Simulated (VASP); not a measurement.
# HfOs (Pm-3m) in VASP: further runs, part 2 of 2

VASP 6.6.1.

### Step 3. Electric field gradients, PBEsol (17.33 Å³/atom)

This run uses another cell than the first one, of 17.33 Å³/atom.

INCAR

```
SYSTEM = HfOs
ALGO = Normal
EDIFF = 1E-8
ENCUT = 520
GGA = PS
ISIF = 2
ISMEAR = -1
LASPH = .TRUE.
LCHARG = .FALSE.
LEFG = .TRUE.
LREAL = .FALSE.
LWAVE = .FALSE.
NBANDS = 16
NELM = 80
PREC = Accurate
SIGMA = 0.05
```

KPOINTS

```
k-points
0
G
  10 10 10
  0 0 0
```

POSCAR

```
HfOs
1.0
    3.2604509563      0.0000000000      0.0000000000
    0.0000000000      3.2604509563      0.0000000000
    0.0000000000      0.0000000000      3.2604509563
Hf Os
1 1
Direct
    0.0000000000      0.0000000000      0.0000000000
    0.5000000000      0.5000000000      0.5000000000
```

Potentials or basis: VASP PAW PBE potentials, release 64 (Hf_pv, Os).

On the command line:

```
> cat potpaw_PBE.64/Hf_pv/POTCAR potpaw_PBE.64/Os/POTCAR > POTCAR
> mpirun -np 1 vasp_std > vasp.out
```

OUTCAR:

```text
SYSTEM = HfOs
   EDIFF = 1E-8
   ENCUT = 520
   GGA = PS
   ISIF = 2
   ISMEAR = -1
   LASPH = .TRUE.
   LREAL = .FALSE.
   NELM = 80
   PREC = Accurate

 ion  position               nearest neighbor table
   1  0.000  0.000  0.000-   2 2.82   2 2.82   2 2.82   2 2.82   2 2.82   2 2.82   2 2.82   2 2.82

   2  0.500  0.500  0.500-   1 2.82   1 2.82   1 2.82   1 2.82   1 2.82   1 2.82   1 2.82   1 2.82

  LATTYP: Found a simple cubic cell.
 ALAT       =     3.2604509563

  Lattice vectors:

 A1 = (   3.2604509563,   0.0000000000,   0.0000000000)
 A2 = (   0.0000000000,   3.2604509563,   0.0000000000)
 A3 = (   0.0000000000,   0.0000000000,   3.2604509563)

Analysis of symmetry for initial positions (statically):
=====================================================================
 Subroutine PRICEL returns:
 Original cell was already a primitive cell.

 Routine SETGRP: Setting up the symmetry group for a
 simple cubic supercell.

 Subroutine GETGRP returns: Found 48 space group operations
 (whereof 48 operations were pure point group operations)
 out of a pool of 48 trial point group operations.

The static configuration has the point symmetry O_h .

Analysis of symmetry for dynamics (positions and initial velocities):
=====================================================================
 Subroutine PRICEL returns:
 Original cell was already a primitive cell.

 Routine SETGRP: Setting up the symmetry group for a
 simple cubic supercell.

 Subroutine GETGRP returns: Found 48 space group operations
 (whereof 48 operations were pure point group operations)
 out of a pool of 48 trial point group operations.

The dynamic configuration has the point symmetry O_h .

[... 158 lines left out ...]
      5       1.5570      2.00000
      6       1.5570      2.00000
[... 433 lines left out ...]
      3     -23.6203      2.00000
      4      -0.0355      2.00000
      5       2.6189      2.00000
      6       2.7920      2.00000
[... 8 lines left out ...]
     15      13.3368      0.00000
     16      18.3861      0.00000

 [... further k-points ...]

------------------------ aborting loop because EDIFF is reached ----------------------------------------

  FORCE on cell =-STRESS in cart. coord.  units (eV):
  Direction    XX          YY          ZZ          XY          YZ          ZX
  --------------------------------------------------------------------------------------
  -------------------------------------------------------------------------------------
  Total       -1.8877616     -1.8877616     -1.8877616      0.0000000     -0.0000000      0.0000000
  in kB      -87.2619082    -87.2619082    -87.2619082      0.0000000     -0.0000000      0.0000000
  external PRESSURE =     -87.2619082 kB  Pullay stress =       0.0000000 kB

 VOLUME and BASIS-vectors are now :
 -----------------------------------------------------------------------------
  energy-cutoff  :      520.00
  volume of cell :       34.66
      direct lattice vectors                 reciprocal lattice vectors
     3.260450956  0.000000000  0.000000000     0.306706040  0.000000000  0.000000000
     0.000000000  3.260450956  0.000000000     0.000000000  0.306706040  0.000000000
     0.000000000  0.000000000  3.260450956     0.000000000  0.000000000  0.306706040

 POSITION                                       TOTAL-FORCE (eV/Angst)
 -----------------------------------------------------------------------------------
      0.00000      0.00000      0.00000         0.000000      0.000000      0.000000
      1.63023      1.63023      1.63023         0.000000      0.000000      0.000000
 -----------------------------------------------------------------------------------
    total drift:                                0.000000      0.000000     -0.000000

  FREE ENERGIE OF THE ION-ELECTRON SYSTEM (eV)
  ---------------------------------------------------
  free  energy   TOTEN  =       -24.1082487571 eV

  energy  without entropy=      -24.1044777738  energy(sigma->0) =      -24.10636327

 Electric field gradients (V/A^2)
---------------------------------------------------------------------
 ion       V_xx      V_yy      V_zz      V_xy      V_xz      V_yz
---------------------------------------------------------------------
   1       0.000    -0.000     0.000    -0.000     0.000    -0.000
   2       0.000     0.000     0.000     0.000     0.000    -0.000
---------------------------------------------------------------------

 Electric field gradients after diagonalization (V/A^2)
 (convention: |V_zz| > |V_xx| > |V_yy|)
----------------------------------------------------------------------
 ion       V_xx      V_yy      V_zz     asymmetry (V_yy - V_xx)/ V_zz
----------------------------------------------------------------------
   1       0.000     0.000    -0.000       0.016
   2       0.000     0.000     0.000      -0.500
----------------------------------------------------------------------

           NMR quadrupolar parameters

 Cq : quadrupolar parameter    Cq=e*Q*V_zz/h
 eta: asymmetry parameters     (V_yy - V_xx)/ V_zz
 Q  : nuclear electric quadrupole moment in mb (millibarn)
----------------------------------------------------------------------
 ion       Cq(MHz)       eta       Q (mb)
----------------------------------------------------------------------
   1      -0.000       0.016       1.000
   2       0.000      -0.500       1.000
----------------------------------------------------------------------
```

OSZICAR:

```text
N       E                     dE             d eps       ncg     rms          rms(c)
DAV:   1     0.687605482220E+02    0.68761E+02   -0.91791E+03  1792   0.106E+03
DAV:   2    -0.218983797963E+02   -0.90659E+02   -0.82405E+02  2112   0.287E+02
DAV:   3    -0.251182845328E+02   -0.32199E+01   -0.31668E+01  2344   0.402E+01
DAV:   4    -0.251487537597E+02   -0.30469E-01   -0.30465E-01  2120   0.460E+00
DAV:   5    -0.251491487543E+02   -0.39499E-03   -0.39498E-03  2352   0.440E-01    0.678E+01
DAV:   6    -0.243871069542E+02    0.76204E+00   -0.11406E+00  2304   0.760E+00    0.360E+01
DAV:   7    -0.242365576101E+02    0.15055E+00   -0.10393E+00  2272   0.701E+00    0.133E+01
DAV:   8    -0.241134783785E+02    0.12308E+00   -0.39450E-01  2400   0.473E+00    0.168E+00
DAV:   9    -0.241083608215E+02    0.51176E-02   -0.32814E-02  2272   0.142E+00    0.753E-01
DAV:  10    -0.241082451123E+02    0.11571E-03   -0.68048E-04  2184   0.195E-01    0.677E-02
DAV:  11    -0.241082486600E+02   -0.35478E-05   -0.18307E-05  2400   0.372E-02    0.537E-02
DAV:  12    -0.241082486173E+02    0.42705E-07   -0.33463E-06  2448   0.141E-02    0.169E-02
DAV:  13    -0.241082488699E+02   -0.25259E-06   -0.33952E-07  2440   0.429E-03    0.109E-02
DAV:  14    -0.241082487557E+02    0.11424E-06   -0.61625E-08  2128   0.182E-03    0.120E-03
DAV:  15    -0.241082487571E+02   -0.14277E-08   -0.49175E-09  1248   0.597E-04
   1 F= -.24108249E+02 E0= -.24106363E+02  d E =-.377098E-02
```

Wall time 10 s (1 thread of Intel Xeon 6975P-C (Granite Rapids), shared host); peak memory 0.16 GiB.

Results:

```
Free energy                             : -24.1082 eV
Pressure                                : -8.7 GPa
Band gap on the k mesh                  : zero (bands 9 and 10 overlap by 1.30 eV)
Largest electric field gradient by atom : zero within the noise of the run
```

Caveat: the pressure is far from zero, so the cell isn’t at rest at this level; the potentials were made for another functional, which shifts forces and pressure; spin-orbit coupling is left out, which moves the levels of the heavy elements.

### Step 4. Electric field gradients, PBEsol (17.33 Å³/atom)

This run uses another cell than the first one, of 17.33 Å³/atom.

INCAR

```
ALGO = Normal ; EDIFF = 1E-8
ENCUT = 520 ; GGA = PS
ISIF = 2 ; ISMEAR = -1
LASPH = True ; LCHARG = False
LEFG = True ; LREAL = False
LWAVE = False ; NBANDS = 16
NELM = 100 ; PREC = Accurate
SIGMA = 0.05
```

KPOINTS

```
k-points
0
Gamma
  10 10 10
```

POSCAR is that of step 3.

Potentials or basis: VASP PAW PBE potentials, release 64 (Hf_pv, Os).

On the command line:

```
> cat potpaw_PBE.64/Hf_pv/POTCAR potpaw_PBE.64/Os/POTCAR > POTCAR
> mpirun -np 1 vasp_std > vasp.out
```

OUTCAR:

```text
EDIFF = 1E-8
   ENCUT = 520
   GGA = PS
   ISIF = 2
   ISMEAR = -1
   LASPH = True
   LREAL = False
   NELM = 100
   PREC = Accurate

 ion  position               nearest neighbor table
   1  0.000  0.000  0.000-   2 2.82   2 2.82   2 2.82   2 2.82   2 2.82   2 2.82   2 2.82   2 2.82

   2  0.500  0.500  0.500-   1 2.82   1 2.82   1 2.82   1 2.82   1 2.82   1 2.82   1 2.82   1 2.82

  LATTYP: Found a simple cubic cell.
 ALAT       =     3.2604509563

  Lattice vectors:

 A1 = (   3.2604509563,   0.0000000000,   0.0000000000)
 A2 = (   0.0000000000,   3.2604509563,   0.0000000000)
 A3 = (   0.0000000000,   0.0000000000,   3.2604509563)

Analysis of symmetry for initial positions (statically):
=====================================================================
 Subroutine PRICEL returns:
 Original cell was already a primitive cell.

 Routine SETGRP: Setting up the symmetry group for a
 simple cubic supercell.

 Subroutine GETGRP returns: Found 48 space group operations
 (whereof 48 operations were pure point group operations)
 out of a pool of 48 trial point group operations.

The static configuration has the point symmetry O_h .

Analysis of symmetry for dynamics (positions and initial velocities):
=====================================================================
 Subroutine PRICEL returns:
 Original cell was already a primitive cell.

 Routine SETGRP: Setting up the symmetry group for a
 simple cubic supercell.

 Subroutine GETGRP returns: Found 48 space group operations
 (whereof 48 operations were pure point group operations)
 out of a pool of 48 trial point group operations.

The dynamic configuration has the point symmetry O_h .

 Subroutine INISYM returns: Found 48 space group operations
 (whereof 48 operations are pure point group operations),
 and found     1 'primitive' translations

----------------------------------------------------------------------------------------

                                     Primitive cell

  volume of cell :      34.6604

  direct lattice vectors                    reciprocal lattice vectors
     3.260450956  0.000000000  0.000000000     0.306706040  0.000000000  0.000000000
     0.000000000  3.260450956  0.000000000     0.000000000  0.306706040  0.000000000
     0.000000000  0.000000000  3.260450956     0.000000000  0.000000000  0.306706040

  length of vectors
     3.260450956  3.260450956  3.260450956     0.306706040  0.306706040  0.306706040

  position of ions in fractional coordinates (direct lattice)
     0.000000000  0.000000000  0.000000000
     0.500000000  0.500000000  0.500000000

  ion indices of the primitive-cell ions
   primitive index   ion index
                 1           1
                 2           2

----------------------------------------------------------------------------------------

 KPOINTS: k-points

Automatic generation of k-mesh.
 Grid dimensions read from file:
 generate k-points for:   10   10   10

[... 70 lines left out ...]
   ISYM   =      2    0-nonsym 1-usesym 2-fastsym
   POTIM  = 0.5000    time-step for ionic-motion
   TEBEG  =    0.0;   TEEND  =   0.0 temperature during run
   PSTRESS=    0.0 pullay stress
   NELECT =      18.0000    total number of electrons
   NUPDOWN=      -1.0000    fix difference up-down
   EMIN   =  10.00;   EMAX   =-10.00  energy-range for DOS
   EFERMI =   0.00;   METHOD = LEGACY
   ISMEAR =    -1;   SIGMA  =   0.05  broadening in eV -4-tet -1-fermi 0-gaus
   EFERMI_NEDOS =   21; number of points for ismear=-14 and -15
   IALGO  =     38    algorithm
   IMIX   =      4    mixing-type and parameters
     AMIX     =   0.40;   BMIX     =  1.00
     AMIX_MAG =   1.60;   BMIX_MAG =  1.00
  volume/ion in A,a.u.               =      17.33       116.95
  Fermi-wavevector in a.u.,A,eV,Ry     =   1.315895  2.486681 23.559581  1.731580
  Thomas-Fermi vector in A             =   2.446046
   LORBIT       =      0    0 simple, 1 ext, 2 COOP (PROOUT), +10 PAW based schemes
   GGA     = PS    functional components
   LHFCALC =     F    Hartree Fock is set to
   AEXX    =    0.0000 exact exchange contribution
   IVDW    =     0    specifies the selected vdW correction
   LEPSILON=     F    determine dielectric tensor
   LRPA    =     F    only Hartree local field effects (RPA)
 non-spin polarized calculation
  energy-cutoff  :      520.00
  volume of cell :       34.66
 maximum number of plane-waves:       968
   NGX = 13   NGY = 13   NGZ = 13

 number of electron      18.0000004 magnetization

 Free energy of the ion-electron system (eV)
  ---------------------------------------------------
  ext. energy  EPLUGINS =         0.00000000
  ---------------------------------------------------
  free energy    TOTEN  =       -24.10824876 eV

  energy without entropy =      -24.10447777  energy(sigma->0) =      -24.10636327

 E-fermi :   6.7929     XC(G=0): -12.7687

 val. band max:        6.7655062915   @ k =   0.5000   0.4000   0.1000
 cond. band min:       6.8750517080   @ k =   0.5000   0.1000   0.1000
 fundamental gap:      0.1095454166
 Fermi energy:         6.7928653471

 k-point     1 :       0.0000    0.0000    0.0000
  band No.  band energies     occupation
      1     -23.6004      2.00000
      2     -23.6004      2.00000
      3     -23.6004      2.00000
      4      -2.1880      2.00000
      5       1.5570      2.00000
      6       1.5570      2.00000
[... 433 lines left out ...]
      3     -23.6203      2.00000
      4      -0.0355      2.00000
      5       2.6189      2.00000
      6       2.7920      2.00000
[... 8 lines left out ...]
     15      13.3368      0.00000
     16      18.3861      0.00000

 [... further k-points ...]

------------------------ aborting loop because EDIFF is reached ----------------------------------------

  FORCE on cell =-STRESS in cart. coord.  units (eV):
  Direction    XX          YY          ZZ          XY          YZ          ZX
  --------------------------------------------------------------------------------------
  -------------------------------------------------------------------------------------
  Total       -1.8877616     -1.8877616     -1.8877616      0.0000000     -0.0000000      0.0000000
  in kB      -87.2619082    -87.2619082    -87.2619082      0.0000000     -0.0000000      0.0000000
  external PRESSURE =     -87.2619082 kB  Pullay stress =       0.0000000 kB

 VOLUME and BASIS-vectors are now :
 -----------------------------------------------------------------------------
  energy-cutoff  :      520.00
  volume of cell :       34.66
      direct lattice vectors                 reciprocal lattice vectors
     3.260450956  0.000000000  0.000000000     0.306706040  0.000000000  0.000000000
     0.000000000  3.260450956  0.000000000     0.000000000  0.306706040  0.000000000
     0.000000000  0.000000000  3.260450956     0.000000000  0.000000000  0.306706040

 POSITION                                       TOTAL-FORCE (eV/Angst)
 -----------------------------------------------------------------------------------
      0.00000      0.00000      0.00000         0.000000      0.000000      0.000000
      1.63023      1.63023      1.63023         0.000000      0.000000      0.000000
 -----------------------------------------------------------------------------------
    total drift:                                0.000000      0.000000     -0.000000

  FREE ENERGIE OF THE ION-ELECTRON SYSTEM (eV)
  ---------------------------------------------------
  free  energy   TOTEN  =       -24.1082487571 eV

  energy  without entropy=      -24.1044777738  energy(sigma->0) =      -24.10636327

 Electric field gradients (V/A^2)
---------------------------------------------------------------------
 ion       V_xx      V_yy      V_zz      V_xy      V_xz      V_yz
---------------------------------------------------------------------
   1       0.000    -0.000     0.000    -0.000     0.000    -0.000
   2       0.000     0.000     0.000     0.000     0.000    -0.000
---------------------------------------------------------------------

 Electric field gradients after diagonalization (V/A^2)
 (convention: |V_zz| > |V_xx| > |V_yy|)
----------------------------------------------------------------------
 ion       V_xx      V_yy      V_zz     asymmetry (V_yy - V_xx)/ V_zz
----------------------------------------------------------------------
   1       0.000     0.000    -0.000       0.016
   2       0.000     0.000     0.000      -0.500
----------------------------------------------------------------------

           NMR quadrupolar parameters

 Cq : quadrupolar parameter    Cq=e*Q*V_zz/h
 eta: asymmetry parameters     (V_yy - V_xx)/ V_zz
 Q  : nuclear electric quadrupole moment in mb (millibarn)
----------------------------------------------------------------------
 ion       Cq(MHz)       eta       Q (mb)
----------------------------------------------------------------------
   1      -0.000       0.016       1.000
   2       0.000      -0.500       1.000
----------------------------------------------------------------------
```

stdout:

```text
POSCAR found type information on POSCAR HfOs
 POSCAR found :  2 types and       2 ions
 scaLAPACK will be used
 -----------------------------------------------------------------------------
|                                                                             |
|                                                                             |
|     You enforced a specific xc type in the INCAR file but a different       |
|     I HOPE YOU KNOW WHAT YOU ARE DOING!                                     |
|                                                                             |
 -----------------------------------------------------------------------------

 LDA part: xc-table for (Slater+PW92), standard interpolation
 POSCAR, INCAR and KPOINTS ok, starting setup
 FFT: planning ... GRIDC
 FFT: planning ... GRID_SOFT
 FFT: planning ... GRID
 WAVECAR not read
 entering main loop
ion   1

ion   2
```

Run time: 9.5 s. Hardware: 1 thread of Intel Xeon 6975P-C (Granite Rapids), shared host; peak memory 0.16 GiB.

What came out:

```yaml
Free_energy: -24.1082 eV
Pressure: -8.7 GPa
Band_gap_on_the_k_mesh: zero (bands 9 and 10 overlap by 1.30 eV)
Largest_electric_field_gradient_by_atom: zero within the noise of the run
```

Levels at points of the mesh, in eV from the Fermi level:
| k point | band 5 | band 6 | band 7 | band 8 | band 9 | band 10 | band 11 | band 12 | band 13 | band 14 |
| --- | --- | --- | --- | --- | --- | --- | --- | --- | --- | --- |
| (0.00, 0.00, 0.00) | -5.24 | -5.24 | -1.59 | -1.59 | -1.59 | 2.41 | 2.41 | 5.89 | 5.89 | 5.89 |
| (0.50, 0.00, 0.00) | -4.52 | -3.54 | -1.79 | -1.79 | -0.93 | -0.71 | 0.93 | 1.31 | 1.31 | 4.03 |
| (0.50, 0.50, 0.00) | -5.53 | -3.32 | -3.32 | 0.43 | 0.59 | 0.74 | 0.74 | 3.17 | 5.94 | 6.19 |
| (0.50, 0.50, 0.50) | -3.19 | -3.19 | -2.05 | -2.05 | -2.05 | 0.53 | 0.53 | 4.00 | 6.15 | 6.15 |

Caveat: the pressure is far from zero, so the cell isn’t at rest at this level; the potentials were made for another functional, which shifts forces and pressure; spin-orbit coupling is left out, which moves the levels of the heavy elements.
